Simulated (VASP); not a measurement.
# PPt (P6_3mc) in VASP: notebook

Runs on PPt. Level: PBE. Tasks: single point.

Everything below comes from runs of VASP 6.6.1. Logs are shortened: lines on timing, memory, paths and dates and some standing lists are left out, and cuts for length are marked.

## Step 1: The cell of the first run

The structure is hexagonal, space group P6_3mc (No. 186). The conventional cell has a = 3.834 Å, b = 3.834 Å, c = 6.413 Å, α = 90.00°, β = 90.00°, γ = 120.00°. Within 2.7 Å of P (site symmetry 3m) lie 4 Pt at 2.06 to 2.49 Å. Pt (site symmetry 3m) has 4 P at 2.06 to 2.49 Å within 2.7 Å.

## Step 2: Single point, PBE (strained)

File INCAR:

```
  ALGO = Normal
  EDIFF = 1E-6
  ENCUT = 520
  GGA = PE
  ISIF = 2
  ISMEAR = 0
  LASPH = True
  LCHARG = True
  LELF = True
  LREAL = False
  LVHAR = True
  LWAVE = False
  NBANDS = 23
  NELM = 100
  PREC = Accurate
  SIGMA = 0.1
```

File KPOINTS:

```
k-points
0
Gamma
  15 15 8
```

File POSCAR:

```
PPt
1.0
    3.8341331529      0.0000000000      0.0000000000
   -1.9170665765      3.3204567119      0.0000000000
    0.0000000000      0.0000000000      6.4130869596
P Pt
2 2
Direct
    0.6666666700      0.3333333300      0.5267111315
    0.3333333300      0.6666666700      0.0267111315
    0.6666666700      0.3333333300      0.8482908685
    0.3333333300      0.6666666700      0.3482908685
```

Potentials or basis: VASP PAW PBE potentials, release 64 (P, Pt).

Started as:

```sh
cat potpaw_PBE.64/P/POTCAR potpaw_PBE.64/Pt/POTCAR > POTCAR
mpirun -np 1 vasp_std > vasp.out
```

OUTCAR:

```text
EDIFF = 1E-6
   ENCUT = 520
   GGA = PE
   ISIF = 2
   ISMEAR = 0
   LASPH = True
   LREAL = False
   NELM = 100
   PREC = Accurate

 ion  position               nearest neighbor table
   1  0.667  0.333  0.527-   3 2.06   4 2.49   4 2.49   4 2.49
   2  0.333  0.667  0.027-   4 2.06   3 2.49   3 2.49   3 2.49
   3  0.667  0.333  0.848-   1 2.06   2 2.49   2 2.49   2 2.49
   4  0.333  0.667  0.348-   2 2.06   1 2.49   1 2.49   1 2.49

  LATTYP: Found a hexagonal cell.
 ALAT       =     3.8341331529
 C/A-ratio  =     1.6726302149

  Lattice vectors:

 A1 = (   3.8341331529,   0.0000000000,   0.0000000000)
 A2 = (  -1.9170665765,   3.3204567119,   0.0000000000)
 A3 = (   0.0000000000,   0.0000000000,   6.4130869596)

Analysis of symmetry for initial positions (statically):
=====================================================================
 Subroutine PRICEL returns:
 Original cell was already a primitive cell.

 Routine SETGRP: Setting up the symmetry group for a
 hexagonal supercell.

 Subroutine GETGRP returns: Found 12 space group operations
 (whereof  6 operations were pure point group operations)
 out of a pool of 24 trial point group operations.

The static configuration has the point symmetry C_3v.
 The point group associated with its full space group is C_6v.

Analysis of symmetry for dynamics (positions and initial velocities):
=====================================================================
 Subroutine PRICEL returns:
 Original cell was already a primitive cell.

 Routine SETGRP: Setting up the symmetry group for a
 hexagonal supercell.

 Subroutine GETGRP returns: Found 12 space group operations
 (whereof  6 operations were pure point group operations)
 out of a pool of 24 trial point group operations.

The dynamic configuration has the point symmetry C_3v.
 The point group associated with its full space group is C_6v.

 Subroutine INISYM returns: Found 12 space group operations
 (whereof  6 operations are pure point group operations),
 and found     1 'primitive' translations

----------------------------------------------------------------------------------------

                                     Primitive cell

  volume of cell :      81.6455

  direct lattice vectors                    reciprocal lattice vectors
     3.834133153  0.000000000  0.000000000     0.260815147  0.150581695  0.000000000
[... 90 lines left out ...]
   EDIFF  = 0.1E-05   stopping-criterion for ELM
   LREAL  =      F    real-space projection
   EDIFFG = 0.1E-04   stopping-criterion for IOM
   NSW    =      0    number of steps for IOM
   IBRION =     -1    ionic relax: 0-MD 1-quasi-New 2-CG
   NFREE  =      0    steps in history (QN), initial steepest desc. (CG)
   ISIF   =      2    stress and relaxation
   ISYM   =      2    0-nonsym 1-usesym 2-fastsym
   POTIM  = 0.5000    time-step for ionic-motion
   TEBEG  =    0.0;   TEEND  =   0.0 temperature during run
   PSTRESS=    0.0 pullay stress
   NELECT =      30.0000    total number of electrons
   NUPDOWN=      -1.0000    fix difference up-down
   EMIN   =  10.00;   EMAX   =-10.00  energy-range for DOS
   EFERMI =   0.00;   METHOD = LEGACY
   ISMEAR =     0;   SIGMA  =   0.10  broadening in eV -4-tet -1-fermi 0-gaus
   EFERMI_NEDOS =   21; number of points for ismear=-14 and -15
   IALGO  =     38    algorithm
   IMIX   =      4    mixing-type and parameters
     AMIX     =   0.40;   BMIX     =  1.00
     AMIX_MAG =   1.60;   BMIX_MAG =  1.00
  volume/ion in A,a.u.               =      20.41       137.74
  Fermi-wavevector in a.u.,A,eV,Ry     =   1.172568  2.215831 18.706849  1.374915
  Thomas-Fermi vector in A             =   2.308994
   LORBIT       =      0    0 simple, 1 ext, 2 COOP (PROOUT), +10 PAW based schemes
   GGA     = PE    functional components
   LHFCALC =     F    Hartree Fock is set to
   AEXX    =    0.0000 exact exchange contribution
   IVDW    =     0    specifies the selected vdW correction
   LEPSILON=     F    determine dielectric tensor
   LRPA    =     F    only Hartree local field effects (RPA)
 non-spin polarized calculation
 Gauss-broadening in eV      SIGMA  =   0.10
  energy-cutoff  :      520.00
  volume of cell :       81.65
 maximum number of plane-waves:      2229
 NGX is ok and might be reduce to    30
   NGX = 15   NGY = 15   NGZ = 23

 number of electron      29.9999995 magnetization

 Free energy of the ion-electron system (eV)
  ---------------------------------------------------
  ext. energy  EPLUGINS =         0.00000000
  ---------------------------------------------------
  free energy    TOTEN  =       -23.03097143 eV

  energy without entropy =      -23.02045768  energy(sigma->0) =      -23.02571455

 E-fermi :   6.2587     XC(G=0): -10.4214

 val. band max:        6.2480864336   @ k =   0.4000   0.2000   0.2500
 cond. band min:       6.2809870942   @ k =   0.1333   0.1333   0.3750
 fundamental gap:      0.0329006607
 Fermi energy:         6.2586982503

 k-point     1 :       0.0000    0.0000    0.0000
  band No.  band energies     occupation
      1      -6.3374      2.00000
      2      -4.7806      2.00000
      3       0.1239      2.00000
      4       0.1884      2.00000
      5       1.0298      2.00000
      6       1.0298      2.00000
[... 613 lines left out ...]
     22      14.5173      0.00000
     23      14.5661      0.00000

 [... further k-points ...]

------------------------ aborting loop because EDIFF is reached ----------------------------------------

  FORCE on cell =-STRESS in cart. coord.  units (eV):
  Direction    XX          YY          ZZ          XY          YZ          ZX
  --------------------------------------------------------------------------------------
  -------------------------------------------------------------------------------------
  Total       -4.2718781     -4.2718781      9.8340651      0.0000000      0.0000000     -0.0000000
  in kB      -83.8295798    -83.8295798    192.9796528      0.0000000      0.0000000     -0.0000000
  external PRESSURE =       8.4401644 kB  Pullay stress =       0.0000000 kB

 VOLUME and BASIS-vectors are now :
 -----------------------------------------------------------------------------
  energy-cutoff  :      520.00
  volume of cell :       81.65
      direct lattice vectors                 reciprocal lattice vectors
     3.834133153  0.000000000  0.000000000     0.260815147  0.150581695  0.000000000
    -1.917066576  3.320456712  0.000000000     0.000000000  0.301163390  0.000000000
     0.000000000  0.000000000  6.413086960     0.000000000  0.000000000  0.155931146

 POSITION                                       TOTAL-FORCE (eV/Angst)
 -----------------------------------------------------------------------------------
      1.91707      1.10682      3.37784         0.000000     -0.000000     -4.643646
     -0.00000      2.21364      0.17130         0.000000      0.000000     -4.643646
      1.91707      1.10682      5.44016         0.000000     -0.000000      4.643646
     -0.00000      2.21364      2.23362        -0.000000      0.000000      4.643646
 -----------------------------------------------------------------------------------
    total drift:                               -0.000011      0.000006      0.000397

  FREE ENERGIE OF THE ION-ELECTRON SYSTEM (eV)
  ---------------------------------------------------
  free  energy   TOTEN  =       -23.0309714306 eV

  energy  without entropy=      -23.0204576781  energy(sigma->0) =      -23.02571455
```

It took 5 min on 1 thread of AMD EPYC 7R43 (Zen 3), shared host; peak memory 0.31 GiB.

What came out:

| Quantity | Value |
| --- | --- |
| Free energy | -23.0310 eV |
| Pressure | 0.8 GPa |
| Largest force | 4.644 eV/Å |
| Band gap on the k mesh | zero (bands 15 and 16 overlap by 3.14 eV) |

Forces on the atoms (eV/Å):
```
P    0.000  0.000 -4.644
P    0.000  0.000 -4.644
Pt   0.000  0.000  4.644
Pt   0.000  0.000  4.644
```

Caveat: the cell differs from its parent crystal (strained); the stress differs along the axes, from -8 to 19 GPa; spin-orbit coupling is left out, which moves the levels of the heavy elements; forces of over 1 eV/Å act on the atoms, so gaps and moduli don't describe the material at rest.

## Step 3: Single point, PBE (strained)

File INCAR:

```
  PREC = Accurate
  ENCUT = 520
  EDIFF = 1E-7
  ISMEAR = 0
  SIGMA = 0.1
  LREAL = False
  LASPH = True
  NELM = 100
  ALGO = Normal
  ISIF = 2
  LWAVE = False
  LCHARG = False
  GGA = PE
  NBANDS = 23
```

File KPOINTS:

```
Automatic mesh
0
Gamma
  15 15 8
```

File POSCAR:

```
PPt
1.0
    3.6750170388      0.0000000000      0.0000000000
   -1.8375085194      3.1826581149      0.0000000000
    0.0000000000      0.0000000000      6.6195200697
P Pt
2 2
Direct
    0.6666666700      0.3333333300      0.5078246263
    0.3333333300      0.6666666700      0.0078246263
    0.6666666700      0.3333333300      0.8671773737
    0.3333333300      0.6666666700      0.3671773737
```

Potentials or basis: VASP PAW PBE potentials, release 64 (P, Pt).

Started as:

```sh
cat potpaw_PBE.64/P/POTCAR potpaw_PBE.64/Pt/POTCAR > POTCAR
mpirun -np 1 vasp_std > vasp.out
```

It took 6.1 min on 1 thread of AMD EPYC 7R43 (Zen 3), shared host; peak memory 0.29 GiB.

Results (log left out):

* Free energy: -24.2938 eV
* Pressure: -1.4 GPa
* Largest force: 0.057 eV/Å
* Band gap on the k mesh: zero (bands 15 and 16 overlap by 3.84 eV)

Forces in eV/Å, atoms in the order of the input:
```
P    0.000  0.000  0.057
P    0.000  0.000  0.057
Pt   0.000  0.000 -0.057
Pt   0.000  0.000 -0.057
```

Stress tensor (GPa, compression positive):
```
-0.87  0.00  0.00
 0.00 -0.87  0.00
 0.00  0.00 -2.36
```

Levels at points of the mesh, in eV from the Fermi level:
```csv
k point,band 12,band 13,band 14,band 15,band 16,band 17,band 18,band 19
"(0.00, 0.00, 0.00)",-3.37,-3.26,1.89,1.89,2.77,3.62,3.98,3.98
"(0.00, 0.00, 0.50)",-3.57,-0.68,-0.68,2.73,2.73,2.73,2.73,4.71
```

Caveat: the cell differs from its parent crystal (strained); spin-orbit coupling is left out, which moves the levels of the heavy elements.

The gap in the log of VASP goes by the Fermi energy; the results here count the filled bands.